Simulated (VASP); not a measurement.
# ScClO (P4/nmm) in VASP: a series of runs

ScClO is run at these levels: r2SCAN; tasks: single point.

Program: VASP 6.6.1. These are calculated values, not measurements. Logs are shortened: lines on timing, memory, paths and dates and some standing lists are left out, and cuts for length are marked.

**1. The cell of the first run**

It takes space group P4/nmm (No. 129, tetragonal). Conventional cell: a = 3.571 Å, b = 3.571 Å, c = 7.956 Å, α = 90.00°, β = 90.00°, γ = 90.00°. Within 2.8 Å of Sc (site symmetry 4mm) lie 4 O at 2.08 Å. Within 3.9 Å of Cl (site symmetry 4mm) lie 5 Sc at 2.94 to 3.64 Å and 4 O at 3.13 Å and 8 Cl at 3.57 to 3.78 Å. O (site symmetry -4m2) has 4 Sc at 2.08 Å and 4 O at 2.53 Å within 2.8 Å.

**2. Single point, r2SCAN**

Input file POSCAR:

```
ScClO
1.0
    3.5713700000      0.0000000000      0.0000000000
    0.0000000000      3.5713700000      0.0000000000
    0.0000000000      0.0000000000      7.9561300000
Sc Cl O
2 2 2
Direct
    0.0000000000      0.5000000000      0.1345630000
    0.5000000000      0.0000000000      0.8654370000
    0.0000000000      0.5000000000      0.6766410000
    0.5000000000      0.0000000000      0.3233590000
    0.5000000000      0.5000000000      0.0000000000
    0.0000000000      0.0000000000      0.0000000000
```

Input file INCAR.step1:

```
SYSTEM = ScClO
PREC = Accurate
ENCUT = 520
ISMEAR = 0
SIGMA = 0.01
LREAL = .False.
LASPH = .True.
NELM = 80
NBANDS = 33
GGA = PE
ALGO = Normal
EDIFF = 1E-4
LWAVE = .True.
LCHARG = .False.
```

Input file INCAR.step2:

```
SYSTEM = ScClO
PREC = Accurate
ENCUT = 520
EDIFF = 1E-6
ISMEAR = 0
SIGMA = 0.01
LREAL = .False.
LASPH = .True.
NELM = 80
ALGO = Normal
ISIF = 2
LWAVE = .False.
LCHARG = .False.
METAGGA = R2SCAN
LMIXTAU = .True.
NBANDS = 33
ISTART = 1
```

Input file KPOINTS:

```
Automatic mesh
0
Gamma
  5 5 2
  0 0 0
```

Potentials or basis: VASP PAW PBE potentials, release 64 (Sc_sv, Cl, O).

Launch:

```bash
> cat potpaw_PBE.64/Sc_sv/POTCAR potpaw_PBE.64/Cl/POTCAR potpaw_PBE.64/O/POTCAR > POTCAR
> cp INCAR.step1 INCAR
> mpirun -np 1 vasp_std > vasp.out
> cp INCAR.step2 INCAR
> mpirun -np 1 vasp_std > vasp.out
```

OUTCAR:

```text
SYSTEM = ScClO
   PREC = Accurate
   ENCUT = 520
   EDIFF = 1E-6
   ISMEAR = 0
   LREAL = .False.
   LASPH = .True.
   NELM = 80
   ISIF = 2
   METAGGA = R2SCAN
   ISTART = 1

 ion  position               nearest neighbor table
   1  0.000  0.500  0.135-   5 2.08   6 2.08   6 2.08   5 2.08   4 2.94   4 2.94   4 2.94   4 2.94
                             2 3.31   2 3.31   2 3.31   2 3.31
   2  0.500  0.000  0.865-   5 2.08   6 2.08   5 2.08   6 2.08   3 2.94   3 2.94   3 2.94   3 2.94
                             1 3.31   1 3.31   1 3.31   1 3.31
   3  0.000  0.500  0.677-   2 2.94   2 2.94   2 2.94   2 2.94
   4  0.500  0.000  0.323-   1 2.94   1 2.94   1 2.94   1 2.94
   5  0.500  0.500  0.000-   1 2.08   2 2.08   2 2.08   1 2.08
   6  0.000  0.000  0.000-   1 2.08   2 2.08   1 2.08   2 2.08

  LATTYP: Found a simple tetragonal cell.
 ALAT       =     3.5713700000
 C/A-ratio  =     2.2277529351

  Lattice vectors:

 A1 = (   3.5713700000,   0.0000000000,   0.0000000000)
 A2 = (   0.0000000000,   3.5713700000,   0.0000000000)
 A3 = (   0.0000000000,   0.0000000000,   7.9561300000)

Analysis of symmetry for initial positions (statically):
=====================================================================
 Subroutine PRICEL returns:
 Original cell was already a primitive cell.

 Routine SETGRP: Setting up the symmetry group for a
 simple tetragonal supercell.

 Subroutine GETGRP returns: Found 16 space group operations
 (whereof  8 operations were pure point group operations)
 out of a pool of 16 trial point group operations.

The static configuration has the point symmetry D_2d.
 The point group associated with its full space group is D_4h.

Analysis of symmetry for dynamics (positions and initial velocities):
=====================================================================
 Subroutine PRICEL returns:
 Original cell was already a primitive cell.

 Routine SETGRP: Setting up the symmetry group for a
 simple tetragonal supercell.

 Subroutine GETGRP returns: Found 16 space group operations
 (whereof  8 operations were pure point group operations)
 out of a pool of 16 trial point group operations.

The dynamic configuration has the point symmetry D_2d.
 The point group associated with its full space group is D_4h.

 Subroutine INISYM returns: Found 16 space group operations
 (whereof  8 operations are pure point group operations),
 and found     1 'primitive' translations

----------------------------------------------------------------------------------------

                                     Primitive cell

  volume of cell :     101.4779

  direct lattice vectors                    reciprocal lattice vectors
     3.571370000  0.000000000  0.000000000     0.280004592  0.000000000  0.000000000
     0.000000000  3.571370000  0.000000000     0.000000000  0.280004592  0.000000000
     0.000000000  0.000000000  7.956130000     0.000000000  0.000000000  0.125689248

  length of vectors
     3.571370000  3.571370000  7.956130000     0.280004592  0.280004592  0.125689248

  position of ions in fractional coordinates (direct lattice)
     0.000000000  0.500000000  0.134563000
     0.500000000  0.000000000  0.865437000
     0.000000000  0.500000000  0.676641000
     0.500000000  0.000000000  0.323359000
     0.500000000  0.500000000  0.000000000
     0.000000000  0.000000000  0.000000000

  ion indices of the primitive-cell ions
   primitive index   ion index
                 1           1
                 2           2
                 3           3
                 4           4
                 5           5
                 6           6

----------------------------------------------------------------------------------------

 KPOINTS: Automatic mesh

Automatic generation of k-mesh.
 Grid dimensions read from file:
 generate k-points for:    5    5    2

 Generating k-lattice:

  Cartesian coordinates                     Fractional coordinates (reciprocal lattice)
     0.056000918  0.000000000  0.000000000     0.200000000  0.000000000  0.000000000
     0.000000000  0.056000918  0.000000000     0.000000000  0.200000000  0.000000000
     0.000000000  0.000000000  0.062844624     0.000000000  0.000000000  0.500000000

  Length of vectors
     0.056000918  0.056000918  0.062844624

  Shift w.r.t. Gamma in fractional coordinates (k-lattice)
     0.000000000  0.000000000  0.000000000

 Subroutine IBZKPT returns following result:
 ===========================================

 Found     12 irreducible k-points:

 Following reciprocal coordinates:
            Coordinates               Weight
  0.000000  0.000000  0.000000      1.000000
  0.200000  0.000000  0.000000      4.000000
  0.400000  0.000000  0.000000      4.000000
  0.200000  0.200000  0.000000      4.000000
  0.400000  0.200000  0.000000      8.000000
  0.400000  0.400000  0.000000      4.000000
  0.000000  0.000000  0.500000      1.000000
  0.200000  0.000000  0.500000      4.000000
  0.400000  0.000000  0.500000      4.000000
  0.200000  0.200000  0.500000      4.000000
  0.400000  0.200000  0.500000      8.000000
  0.400000  0.400000  0.500000      4.000000
   k-points           NKPTS =     12   k-points in BZ     NKDIM =     12   number of bands    NBANDS=     33
   number of dos      NEDOS =    301   number of ions     NIONS =      6
   total plane-waves  NPLWV =  47040
   dimension x,y,z NGX =    28 NGY =   28 NGZ =   60
   dimension x,y,z NGXF=    56 NGYF=   56 NGZF=  120
   ions per type =               2   2   2
   NGX,Y,Z   is equivalent  to a cutoff of  13.03, 13.03, 12.54 a.u.
   NGXF,Y,Z  is equivalent  to a cutoff of  26.07, 26.07, 25.07 a.u.
 SYSTEM =  ScClO
   PREC   = accura    normal or accurate (medium, high low for compatibility)
   ISTART =      1    job   : 0-new  1-cont  2-samecut
   ICHARG =      0    charge: 1-file 2-atom 10-const
   ISPIN  =      1    spin polarized calculation?
   LNONCOLLINEAR =      F non collinear calculations
   LSORBIT =      F    spin-orbit coupling
   LASPH  =      T    aspherical Exc in radial PAW
   ENCUT  =  520.0 eV  38.22 Ry    6.18 a.u.   6.64  6.64 14.79*2*pi/ulx,y,z
   NELM   =     80;   NELMIN=  2; NELMDL=  0     # of ELM steps
   EDIFF  = 0.1E-05   stopping-criterion for ELM
   LREAL  =      F    real-space projection
   EDIFFG = 0.1E-04   stopping-criterion for IOM
   NSW    =      0    number of steps for IOM
   IBRION =     -1    ionic relax: 0-MD 1-quasi-New 2-CG
   NFREE  =      0    steps in history (QN), initial steepest desc. (CG)
   ISIF   =      2    stress and relaxation
   ISYM   =      2    0-nonsym 1-usesym 2-fastsym
   POTIM  = 0.5000    time-step for ionic-motion
   TEBEG  =    0.0;   TEEND  =   0.0 temperature during run
   PSTRESS=    0.0 pullay stress
   NELECT =      48.0000    total number of electrons
   NUPDOWN=      -1.0000    fix difference up-down
   EMIN   =  10.00;   EMAX   =-10.00  energy-range for DOS
   EFERMI =   0.00;   METHOD = LEGACY
   ISMEAR =     0;   SIGMA  =   0.01  broadening in eV -4-tet -1-fermi 0-gaus
   EFERMI_NEDOS =   21; number of points for ismear=-14 and -15
   IALGO  =     38    algorithm
   IMIX   =      4    mixing-type and parameters
     AMIX     =   0.40;   BMIX     =  1.00
     AMIX_MAG =   1.60;   BMIX_MAG =  1.00
  volume/ion in A,a.u.               =      16.91       114.13
  Fermi-wavevector in a.u.,A,eV,Ry     =   1.275552  2.410443 22.137115  1.627032
  Thomas-Fermi vector in A             =   2.408258
   LORBIT       =      0    0 simple, 1 ext, 2 COOP (PROOUT), +10 PAW based schemes
   METAGGA = R2SCAN    functional components
   LHFCALC =     F    Hartree Fock is set to
   AEXX    =    0.0000 exact exchange contribution
   IVDW    =     0    specifies the selected vdW correction
   LEPSILON=     F    determine dielectric tensor
   LRPA    =     F    only Hartree local field effects (RPA)
 non-spin polarized calculation
 Gauss-broadening in eV      SIGMA  =   0.01
  energy-cutoff  :      520.00
  volume of cell :      101.48
 maximum number of plane-waves:      2754
 NGX is ok and might be reduce to    28
   NGX = 13   NGY = 13   NGZ = 29

 number of electron      48.0000010 magnetization

 Free energy of the ion-electron system (eV)
  ---------------------------------------------------
  ext. energy  EPLUGINS =         0.00000000
  ---------------------------------------------------
  free energy    TOTEN  =       -65.81265471 eV

  energy without entropy =      -65.81265471  energy(sigma->0) =      -65.81265471

 E-fermi :   1.5522     XC(G=0): -10.3068

 val. band max:        1.4445015402   @ k =   0.0000   0.0000   0.0000
 cond. band min:       5.9583685395   @ k =   0.2000   0.2000   0.5000
 fundamental gap:      4.5138669993
 Fermi energy:         1.5522175592

 k-point     1 :       0.0000    0.0000    0.0000
  band No.  band energies     occupation
      1     -48.3793      2.00000
      2     -48.3317      2.00000
      3     -26.3215      2.00000
      4     -25.9896      2.00000
      5     -25.9896      2.00000
      6     -25.9874      2.00000
[... 25 lines left out ...]
     32       8.1005      0.00000
     33       8.5644      0.00000

 k-point     2 :       0.2000    0.0000    0.0000
  band No.  band energies     occupation
      1     -48.3716      2.00000
      2     -48.3331      2.00000
      3     -26.3169      2.00000
      4     -26.0951      2.00000
      5     -25.9755      2.00000
      6     -25.9622      2.00000
[... 25 lines left out ...]
     32       8.1142      0.00000
     33       8.3907      0.00000
[... 322 lines left out ...]
     32       7.9096      0.00000
     33       7.9587      0.00000

 k-point    12 :       0.4000    0.4000    0.5000
  band No.  band energies     occupation
      1     -48.3412      2.00000
      2     -48.3366      2.00000
      3     -26.3074      2.00000
      4     -26.2782      2.00000
      5     -26.0729      2.00000
      6     -26.0534      2.00000
[... 25 lines left out ...]
     32       7.2836      0.00000
     33       8.4143      0.00000

------------------------ aborting loop because EDIFF is reached ----------------------------------------

  FORCE on cell =-STRESS in cart. coord.  units (eV):
  Direction    XX          YY          ZZ          XY          YZ          ZX
  --------------------------------------------------------------------------------------
  -------------------------------------------------------------------------------------
  Total       -1.1310349     -1.1310349     -1.3015882      0.0000000      0.0000000      0.0000000
  in kB      -17.8572680    -17.8572680    -20.5500369      0.0000000      0.0000000      0.0000000
  external PRESSURE =     -18.7548577 kB  Pullay stress =       0.0000000 kB

 VOLUME and BASIS-vectors are now :
 -----------------------------------------------------------------------------
  energy-cutoff  :      520.00
  volume of cell :      101.48
      direct lattice vectors                 reciprocal lattice vectors
     3.571370000  0.000000000  0.000000000     0.280004592  0.000000000  0.000000000
     0.000000000  3.571370000  0.000000000     0.000000000  0.280004592  0.000000000
     0.000000000  0.000000000  7.956130000     0.000000000  0.000000000  0.125689248

 POSITION                                       TOTAL-FORCE (eV/Angst)
 -----------------------------------------------------------------------------------
      0.00000      1.78568      1.07060        -0.000000     -0.000000     -0.217676
      1.78568      0.00000      6.88553         0.000000     -0.000000      0.217676
      0.00000      1.78568      5.38344         0.000000      0.000000      0.151348
      1.78568      0.00000      2.57269         0.000000     -0.000000     -0.151348
      1.78568      1.78568      0.00000         0.000000     -0.000000      0.000000
      0.00000      0.00000      0.00000         0.000000     -0.000000      0.000000
 -----------------------------------------------------------------------------------
    total drift:                                0.000000      0.000000     -0.000000

  FREE ENERGIE OF THE ION-ELECTRON SYSTEM (eV)
  ---------------------------------------------------
  free  energy   TOTEN  =       -65.8126547080 eV

  energy  without entropy=      -65.8126547080  energy(sigma->0) =      -65.81265471
```

Run time: 4.6 min. Hardware: 1 thread of Intel Xeon 8259CL, shared host; peak memory 0.23 GiB.

Results:

```yaml
Free_energy: -65.8127 eV
Pressure: -1.9 GPa
Largest_force: 0.218 eV/Å
Band_gap_on_the_k_mesh: 4.51 eV (least direct gap 4.62 eV)
```

Forces on the atoms (eV/Å):
```
Sc   0.000  0.000 -0.218
Sc   0.000  0.000  0.218
Cl   0.000  0.000  0.151
Cl   0.000  0.000 -0.151
O    0.000  0.000  0.000
O    0.000  0.000  0.000
```

Levels at points of the mesh, in eV from the valence-band top:
```
           k point  band 20  band 21  band 22  band 23  band 24  band 25  band 26  band 27  band 28  band 29
(0.00, 0.00, 0.00)    -0.94    -0.94    -0.08    -0.08     0.00     4.62     4.78     4.86     5.24     5.44
(0.00, 0.00, 0.50)    -0.88    -0.70    -0.70    -0.19    -0.19     4.62     4.66     5.01     5.27     5.44
```

Caveat: the PAW data sets were made with another functional, which shifts forces and pressure a little. A k mesh can miss the band edges.

**3. Single point, r2SCAN**

POSCAR is that of step 2.

Input file INCAR.step1:

```
SYSTEM = ScClO
PREC = Accurate ; ENCUT = 520
ISMEAR = 0 ; SIGMA = 0.01
LREAL = .False. ; LASPH = .True.
NELM = 60 ; NBANDS = 33
GGA = PE ; ALGO = Normal
EDIFF = 1E-4 ; LWAVE = .True.
LCHARG = .False.
```

Input file INCAR.step2:

```
SYSTEM = ScClO
PREC = Accurate ; ENCUT = 520
EDIFF = 1E-6 ; ISMEAR = 0
SIGMA = 0.01 ; LREAL = .False.
LASPH = .True. ; NELM = 60
ALGO = Normal ; ISIF = 2
LWAVE = .False. ; LCHARG = .False.
METAGGA = R2SCAN ; LMIXTAU = .True.
NBANDS = 33 ; ISTART = 1
```

Input file KPOINTS:

```
regular mesh
0
Gamma
  6 6 3
  0 0 0
```

Potentials or basis: VASP PAW PBE potentials, release 64 (Sc_sv, Cl, O).

Launch:

```bash
> cat potpaw_PBE.64/Sc_sv/POTCAR potpaw_PBE.64/Cl/POTCAR potpaw_PBE.64/O/POTCAR > POTCAR
> cp INCAR.step1 INCAR
> mpirun -np 1 vasp_std > vasp.out
> cp INCAR.step2 INCAR
> mpirun -np 1 vasp_std > vasp.out
```

Run time: 6.4 min. Hardware: 1 thread of Intel Xeon 8259CL, shared host; peak memory 0.25 GiB.

Results (log left out):

```yaml
Free_energy: -65.8136 eV
Pressure: -1.9 GPa
Largest_force: 0.218 eV/Å
Band_gap_on_the_k_mesh: 4.44 eV (least direct gap 4.62 eV)
```

Forces in eV/Å, atoms in the order of the input:
```
Sc   0.000  0.000 -0.218
Sc   0.000  0.000  0.218
Cl   0.000  0.000  0.151
Cl   0.000  0.000 -0.151
O    0.000  0.000  0.000
O    0.000  0.000  0.000
```

Stress tensor (GPa, compression positive):
```
-1.79  0.00  0.00
 0.00 -1.79  0.00
 0.00  0.00 -2.05
```

Levels at points of the mesh, in eV from the valence-band top:
| k point | band 21 | band 22 | band 23 | band 24 | band 25 | band 26 | band 27 | band 28 |
| --- | --- | --- | --- | --- | --- | --- | --- | --- |
| (0.00, 0.00, 0.00) | -0.94 | -0.08 | -0.08 | 0.00 | 4.62 | 4.78 | 4.86 | 5.24 |
| (0.50, 0.00, 0.00) | -0.98 | -0.98 | -0.57 | -0.57 | 4.90 | 4.90 | 5.12 | 5.12 |
| (0.50, 0.50, 0.00) | -0.85 | -0.85 | -0.57 | -0.57 | 4.70 | 4.70 | 5.51 | 5.51 |

Caveat: the PAW data sets were made with another functional, which shifts forces and pressure a little. A k mesh can miss the band edges.
